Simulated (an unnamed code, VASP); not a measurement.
**NiTe2: VASP beside the unnamed code**

Aim: how closely do two programs agree when they are given the same cell, functional and k mesh? The cell is taken from a series of VASP runs on this material, whose earlier steps may have relaxed, scaled or displaced it; both programs get it as it stands.

Method: plane waves, with VASP 6.6.1 beside it; zone-centre phonons at PBE, DFT+U, in the unnamed code.

## Step 1: The starting structure

It takes space group P-3m1 (No. 164, trigonal). Conventional cell: a = 3.880 Å, b = 3.880 Å, c = 5.338 Å, α = 90.00°, β = 90.00°, γ = 120.00°. Nearest to Te lie 3 Ni at 2.61 Å. Nearest to Ni lie 6 Te at 2.61 Å. Farther neighbours and most contacts between anions are not listed.

## Step 2: VASP: zone-centre phonons, PBE, DFT+U

Second derivatives magnify differences that forces hide, and they need a tight electronic threshold.

Lines of VASP's logs that name or quote its potential files are left out.

File INCAR:

```
SYSTEM = NiTe2
PREC = Accurate
ENCUT = 450
EDIFF = 1E-08
NELM = 100
ISMEAR = 0
SIGMA = 0.05
LREAL = .FALSE.
ALGO = Normal
GGA = PE
NBANDS = 19
ISPIN = 2
MAGMOM = 0 0 1
LDAU = .TRUE.
LDAUTYPE = 2
LDAUL = -1 2
LDAUU = 0 6.2
LDAUJ = 0 0
LDAUPRINT = 1
LASPH = .TRUE.
LMAXMIX = 4
LORBIT = 11
LWAVE = .FALSE.
LCHARG = .FALSE.
KPAR = 4
IBRION = 6
NFREE = 2
POTIM = 0.015
NSW = 1
ISIF = 2
```

File POSCAR:

```
NiTe2
1.0
    3.8799340579      0.0000000000      0.0000000000
   -1.9399670290      3.3601214591      0.0000000000
    0.0000000000      0.0000000000      5.3380580004
Te Ni
2 1
Direct
    0.6666666667      0.3333333333      0.7499972745
    0.3333333333      0.6666666667      0.2500027255
    0.0000000000      0.0000000000      0.0000000000
```

File KPOINTS:

```
Automatic mesh
0
Gamma
10 10 6
0 0 0
```

The projector-augmented-wave data sets are Te and Ni (PBE family, release 64).

Command:

```console
$ mpirun -np 4 vasp_std
```

Numbers of over 12 decimals in the logs are rounded to 6 here.

Output:

```text
[banner, memory and clock lines left out]
running    4 mpi-ranks, on    1 nodes
 distrk:  each k-point on    1 cores,    4 groups
 distr:  one band on    1 cores,    1 groups

 POSCAR found type information on POSCAR TeNi
 POSCAR found :  2 types and       3 ions
 LDA part: xc-table for (Slater+PW92), standard interpolation
 POSCAR, INCAR and KPOINTS ok, starting setup
 FFT: planning ... GRIDC
 FFT: planning ... GRID_SOFT
 FFT: planning ... GRID
 WAVECAR not read
 entering main loop
       N       E                     dE             d eps       ncg     rms          rms(c)
DAV:   1     0.112223671717E+03    0.11222E+03   -0.81249E+03  5488   0.929E+02
DAV:   2    -0.855163820018E+00   -0.11308E+03   -0.10855E+03  5792   0.213E+02
DAV:   3    -0.858488171271E+01   -0.77297E+01   -0.76205E+01  6583   0.661E+01
DAV:   4    -0.873789928187E+01   -0.15302E+00   -0.15282E+00  6689   0.868E+00
DAV:   5    -0.874164217548E+01   -0.37429E-02   -0.37427E-02  6579   0.137E+00    0.107E+01
DAV:   6    -0.882351624075E+01   -0.81874E-01   -0.12929E+00  6195   0.185E+01    0.602E+00
DAV:   7    -0.908431721370E+01   -0.26080E+00   -0.22594E+00  6895   0.300E+01    0.657E+00
DAV:   8    -0.879434643822E+01    0.28997E+00   -0.12708E+00  6046   0.216E+01    0.194E+00
DAV:   9    -0.882917102056E+01   -0.34825E-01   -0.90512E-02  7413   0.310E+00    0.106E+00
DAV:  10    -0.886222994520E+01   -0.33059E-01   -0.16278E-01  7942   0.559E+00    0.101E+00
DAV:  11    -0.887318880123E+01   -0.10959E-01   -0.57705E-02  8485   0.305E+00    0.823E-01
DAV:  12    -0.887336786302E+01   -0.17906E-03   -0.81067E-03  7832   0.101E+00    0.640E-01
DAV:  13    -0.887513896501E+01   -0.17711E-02   -0.53856E-03  7823   0.127E+00    0.477E-01
DAV:  14    -0.887592350124E+01   -0.78454E-03   -0.21926E-02  7662   0.273E+00    0.197E-01
[...]
DAV:  20    -0.887630905688E+01   -0.35142E-05   -0.23039E-05  7185   0.406E-02    0.138E-02
DAV:  21    -0.887630939411E+01   -0.33723E-06   -0.29614E-06  6869   0.332E-02    0.491E-03
DAV:  22    -0.887630937841E+01    0.15695E-07   -0.39017E-07  6331   0.465E-03    0.276E-03
DAV:  23    -0.887630933877E+01    0.39640E-07   -0.75093E-07  7568   0.103E-02    0.199E-03
DAV:  24    -0.887630937067E+01   -0.31896E-07   -0.44828E-07  7142   0.841E-03    0.126E-03
DAV:  25    -0.887630933929E+01    0.31379E-07   -0.19487E-08  4096   0.176E-03    0.515E-04
DAV:  26    -0.887630932655E+01    0.12739E-07   -0.46801E-09  2916   0.631E-04    0.240E-04
DAV:  27    -0.887630932769E+01   -0.11360E-08   -0.23334E-09  2898   0.375E-04
   1 F= -.88763093E+01 E0= -.88754742E+01  d E =-.167026E-02  mag=     0.4731
[... from here on, the cycles between the ionic steps are left out ...]
   2 F= -.88759904E+01 E0= -.88751488E+01  d E =-.168324E-02  mag=     0.4740
   3 F= -.88759905E+01 E0= -.88751488E+01  d E =-.168325E-02  mag=     0.4740
   4 F= -.88758219E+01 E0= -.88751202E+01  d E =-.140329E-02  mag=     0.4679
   5 F= -.88758384E+01 E0= -.88748988E+01  d E =-.187906E-02  mag=     0.4805
   6 F= -.88754849E+01 E0= -.88746488E+01  d E =-.167211E-02  mag=     0.4732
   7 F= -.88754849E+01 E0= -.88746488E+01  d E =-.167205E-02  mag=     0.4732
   8 F= -.88755412E+01 E0= -.88747049E+01  d E =-.167262E-02  mag=     0.4731
 Finite differences progress:
  Degree of freedom:   4/  4
  Displacement:        1/  2
  Total:               7/  8
 bond charge predicted
       N       E                     dE             d eps       ncg     rms          rms(c)
DAV:   1    -0.886979680409E+01    0.57444E-02   -0.43880E+00  5646   0.121E+01    0.605E-01
DAV:   2    -0.887391701701E+01   -0.41202E-02   -0.27206E-02  5747   0.138E+00    0.323E-01
DAV:   3    -0.887536071589E+01   -0.14437E-02   -0.18099E-03  5942   0.707E-01    0.164E-01
DAV:   4    -0.887546778294E+01   -0.10707E-03   -0.97056E-04  6240   0.645E-01    0.119E-01
DAV:   5    -0.887553008724E+01   -0.62304E-04   -0.42323E-04  6083   0.379E-01    0.343E-02
DAV:   6    -0.887554098257E+01   -0.10895E-04   -0.56589E-05  6776   0.108E-01    0.143E-02
DAV:   7    -0.887554144519E+01   -0.46262E-06   -0.34366E-06  6208   0.140E-02    0.719E-03
DAV:   8    -0.887554123116E+01    0.21404E-06   -0.61366E-07  6252   0.927E-03    0.311E-03
DAV:   9    -0.887554124021E+01   -0.90533E-08   -0.11312E-07  6305   0.411E-03    0.115E-03
DAV:  10    -0.887554124253E+01   -0.23224E-08   -0.87227E-09  3175   0.716E-04
   9 F= -.88755412E+01 E0= -.88747049E+01  d E =-.167261E-02  mag=     0.4731
 Finite differences progress:
  Degree of freedom:   4/  4
  Displacement:        2/  2
  Total:               8/  8
```

Hardware: 4 MPI ranks of AMD EPYC 7R43 (Zen 3), shared host.

From OUTCAR (step 2):

```text
ion  position               nearest neighbor table
   1  0.667  0.333  0.750-   3 2.61   3 2.61   3 2.61   2 3.48   2 3.48   2 3.48   2 3.48   2 3.48
                             2 3.48
   2  0.333  0.667  0.250-   3 2.61   3 2.61   3 2.61   1 3.48   1 3.48   1 3.48   1 3.48   1 3.48
                             1 3.48
   3  0.000  0.000  0.000-   1 2.61   2 2.61   2 2.61   1 2.61   1 2.61   2 2.61

  LATTYP: Found a hexagonal cell.
 ALAT       =     3.8799340579
 C/A-ratio  =     1.3758115269

 Subroutine GETGRP returns: Found 12 space group operations
 (whereof 12 operations were pure point group operations)

The static configuration has the point symmetry D_3d.

 Found     72 irreducible k-points:

   k-points           NKPTS =     72   k-points in BZ     NKDIM =     72   number of bands    NBANDS=     19

   dimension x,y,z NGX =    28 NGY =   28 NGZ =   40
   dimension x,y,z NGXF=    56 NGYF=   56 NGZF=   80

   ENCUT  =  450.0 eV  33.07 Ry    5.75 a.u.   6.71  6.71  9.23*2*pi/ulx,y,z

   NELECT =      22.0000    total number of electrons

 k-points in reciprocal lattice and weights: Automatic mesh
   0.00000000  0.00000000  0.00000000       0.002
   0.10000000  0.00000000  0.00000000       0.010
   0.20000000  0.00000000  0.00000000       0.010
   0.30000000 -0.00000000  0.00000000       0.010
   0.40000000  0.00000000  0.00000000       0.010
   0.50000000  0.00000000  0.00000000       0.005
   0.10000000  0.10000000  0.00000000       0.010
   0.20000000  0.10000000  0.00000000       0.020
   0.30000000  0.10000000  0.00000000       0.020
[...]
0.40000000  0.20000000  0.50000000       0.010
   0.30000000  0.30000000  0.50000000       0.010

atom =   3  type =  2  l = 2

 onsite density matrix

spin component  1

  0.9353  0.0000  0.0000  0.0190 -0.0000
  0.0000  0.9254 -0.0000 -0.0000  0.0190
  0.0000 -0.0000  0.9479  0.0000 -0.0000
  0.0190 -0.0000  0.0000  0.9254 -0.0000
 -0.0000  0.0190 -0.0000 -0.0000  0.9353
[...]
16      14.2074      0.00000
    ...

 k-point     5 :       0.4000    0.0000    0.0000
  band No.  band energies     occupation
    ...
      8       4.1325      1.00000
      9       4.3747      1.00000
     10       5.2782      1.00000
     11       5.3084      1.00000
     12       7.5049      0.99994
     13       9.2556      0.00000
     14      10.9749      0.00000
     15      13.6777      0.00000
     16      13.7848      0.00000
     17      14.2169      0.00000
    ...

 k-point     6 :       0.5000    0.0000    0.0000
  band No.  band energies     occupation
    ...
      8       4.2690      1.00000
      9       4.4377      1.00000
     10       4.6270      1.00000
     11       5.0999      1.00000
     12       7.0737      1.00000
     13       9.2467      0.00000
     14      10.8405      0.00000
     15      13.5469      0.00000
     16      13.6383      0.00000
     17      14.1074      0.00000
    ...

 spin component 2
 k-point     1 :       0.0000    0.0000    0.0000
  band No.  band energies     occupation
    ...
      4       3.6988      1.00000
      5       3.6988      1.00000
      6       4.6904      1.00000
      7       5.3049      1.00000
      8       5.3049      1.00000
      9       8.0942      0.00000
     10       8.0942      0.00000
     11       9.0355      0.00000
     12       9.0355      0.00000
     13       9.9630      0.00000
    ...

 k-point     2 :       0.1000    0.0000    0.0000
  band No.  band energies     occupation
    ...
      6       4.6720      1.00000
      7       5.2359      1.00000
      8       5.2690      1.00000
      9       7.1484      1.00000
     10       7.6162      0.75382
     11       8.7314      0.00000
     12       9.3978      0.00000
     13       9.9012      0.00000
     14      12.1868      0.00000
     15      13.4546      0.00000
    ...

 k-point     3 :       0.2000    0.0000    0.0000
  band No.  band energies     occupation
    ...
      6       4.5922      1.00000
      7       5.0412      1.00000
      8       5.1785      1.00000
      9       5.7931      1.00000
     10       6.8867      1.00000
     11       7.9422      0.00000
     12       9.5981      0.00000
     13       9.7879      0.00000
     14      12.1369      0.00000
     15      14.0956      0.00000
    ...

 k-point     4 :       0.3000   -0.0000    0.0000
  band No.  band energies     occupation
    ...
      7       4.7682      1.00000
      8       5.0264      1.00000
      9       5.0783      1.00000
     10       6.2382      1.00000
     11       7.0834      1.00000
     12       9.0375      0.00000
     13       9.9707      0.00000
     14      11.4463      0.00000
     15      14.1185      0.00000
     16      14.2316      0.00000
    ...

  Total        0.0048329      0.0048329      0.0038695     -0.0000000      0.0000000     -0.0000000
  in kB        0.1112641      0.1112641      0.0890852     -0.0000000      0.0000000     -0.0000000
  external PRESSURE =       0.1038711 kB  Pullay stress =       0.0000000 kB

  energy-cutoff  :      450.00
  volume of cell :       69.59
      direct lattice vectors                 reciprocal lattice vectors
     3.879934058  0.000000000  0.000000000     0.257736339  0.148804145  0.000000000
    -1.939967029  3.360121459  0.000000000     0.000000000  0.297608290  0.000000000
     0.000000000  0.000000000  5.338058000     0.000000000  0.000000000  0.187334045

 POSITION                                       TOTAL-FORCE (eV/Angst)
 -----------------------------------------------------------------------------------
      1.93997      1.12004      4.00353         0.000000      0.000000     -0.052111
     -0.00000      2.24008      1.33453         0.000000      0.000000     -0.050814
      0.00000      0.00000     -0.01500        -0.000000      0.000000      0.102925
 -----------------------------------------------------------------------------------
    total drift:                               -0.000001      0.000000     -0.000749

  FREE ENERGIE OF THE ION-ELECTRON SYSTEM (eV)
  ---------------------------------------------------
  free  energy   TOTEN  =        -8.8755412425 eV

  energy  without entropy=       -8.8738686339  energy(sigma->0) =       -8.87470494

 Eigenvectors and eigenvalues of the dynamical matrix
 ----------------------------------------------------

   1 f  =    6.120903 THz    38.458769 2PiTHz  204.171351 cm-1    25.314010 meV
             X         Y         Z           dx          dy          dz
      1.939967  1.120040  4.003529     0.282050   -0.117091    0.000000
     -0.000000  2.240081  1.334529     0.282050   -0.117091    0.000000
      0.000000  0.000000  0.000000    -0.833000    0.345813   -0.000000

   2 f  =    6.120903 THz    38.458769 2PiTHz  204.171351 cm-1    25.314010 meV
             X         Y         Z           dx          dy          dz
      1.939967  1.120040  4.003529     0.117091    0.282050   -0.000000
     -0.000000  2.240081  1.334529     0.117091    0.282050   -0.000000
      0.000000  0.000000  0.000000    -0.345813   -0.833000    0.000000

   3 f  =    5.930830 THz    37.264501 2PiTHz  197.831180 cm-1    24.527929 meV
             X         Y         Z           dx          dy          dz
      1.939967  1.120040  4.003529    -0.000000   -0.000000   -0.306332
     -0.000000  2.240081  1.334529    -0.000000   -0.000000   -0.306332
      0.000000  0.000000  0.000000     0.000000    0.000000    0.901289

   4 f  =    3.126253 THz    19.642825 2PiTHz  104.280567 cm-1    12.929137 meV
             X         Y         Z           dx          dy          dz
      1.939967  1.120040  4.003529    -0.000000   -0.000000   -0.707107
     -0.000000  2.240081  1.334529    -0.000000    0.000000    0.707107
      0.000000  0.000000  0.000000    -0.000000   -0.000000    0.000000

   5 f  =    1.971471 THz    12.387118 2PiTHz   65.761198 cm-1     8.153346 meV
             X         Y         Z           dx          dy          dz
      1.939967  1.120040  4.003529    -0.653069    0.271111   -0.000000
     -0.000000  2.240081  1.334529     0.653069   -0.271111    0.000000
      0.000000  0.000000  0.000000     0.000000   -0.000000    0.000000

   6 f  =    1.971471 THz    12.387118 2PiTHz   65.761198 cm-1     8.153346 meV
             X         Y         Z           dx          dy          dz
      1.939967  1.120040  4.003529     0.271111    0.653069   -0.000000
     -0.000000  2.240081  1.334529    -0.271111   -0.653069    0.000000
      0.000000  0.000000  0.000000    -0.000000    0.000000   -0.000000

   7 f/i=    0.003547 THz     0.022289 2PiTHz    0.118331 cm-1     0.014671 meV
             X         Y         Z           dx          dy          dz
      1.939967  1.120040  4.003529    -0.083624    0.632254    0.000000
     -0.000000  2.240081  1.334529    -0.083624    0.632254    0.000000
      0.000000  0.000000  0.000000    -0.056629    0.428156    0.000000

   8 f/i=    0.003547 THz     0.022289 2PiTHz    0.118331 cm-1     0.014671 meV
             X         Y         Z           dx          dy          dz
      1.939967  1.120040  4.003529     0.632254    0.083624    0.000000
     -0.000000  2.240081  1.334529     0.632254    0.083624    0.000000
      0.000000  0.000000  0.000000     0.428156    0.056629    0.000000

   9 f/i=    0.005336 THz     0.033528 2PiTHz    0.177996 cm-1     0.022069 meV
             X         Y         Z           dx          dy          dz
      1.939967  1.120040  4.003529    -0.000000   -0.000000    0.637307
     -0.000000  2.240081  1.334529    -0.000000   -0.000000    0.637307
      0.000000  0.000000  0.000000    -0.000000   -0.000000    0.433219

 ELASTIC MODULI CONTR FROM IONIC RELAXATION (kBar)
 Direction    XX          YY          ZZ          XY          YZ          ZX
 --------------------------------------------------------------------------------
 XX         -77.9337     22.1212    -71.8807      0.0000     74.5964     -0.0000
 YY          22.1212    -77.9337    -71.8807      0.0000    -74.5964      0.0000
 ZZ         -71.8807    -71.8807   -185.1495      0.0000     -0.0000      0.0000
 XY           0.0000      0.0000      0.0000    -50.0274      0.0000     74.6010
 YZ          74.5964    -74.5964     -0.0000      0.0000   -111.2313      0.0000
 ZX          -0.0000      0.0000      0.0000     74.6010      0.0000   -111.2452
 --------------------------------------------------------------------------------

 total charge
# of ion       s       p       d       tot
------------------------------------------
    1        1.403   1.867   0.051   3.320
    2        1.403   1.867   0.051   3.320
    3        0.410   0.454   8.570   9.434
--------------------------------------------------
tot          3.216   4.187   8.671  16.074

 magnetization (x)
# of ion       s       p       d       tot
------------------------------------------
    1        0.006  -0.096  -0.000  -0.089
    2        0.006  -0.096  -0.000  -0.089
    3        0.003  -0.005   0.739   0.737
--------------------------------------------------
tot          0.016  -0.196   0.739   0.558

[... 2 further parts left out ...]
```

The cell holds one magnetic atom, so no antiferromagnetic order fits into it. The last energy, forces, stress and levels in OUTCAR belong to the last displaced cell, not to the cell of POSCAR. A U on the itinerant d states of such a compound is hard to justify; it moves the bands at the Fermi level.

(Part 1 of 2 ends here.)

[Lines on the potential files, build, host, timing and source positions are cut from VASP's logs without a mark.]

[Logs are printed without paths, hosts, clocks, repeated set-up lines and the standing remarks that a program may print on its own settings, such as how far it seeks lower states.]

[Hosts, paths, dates, database ids (printed as entryN), source tags and the programs' standing remarks are cut or masked in the printed files.]
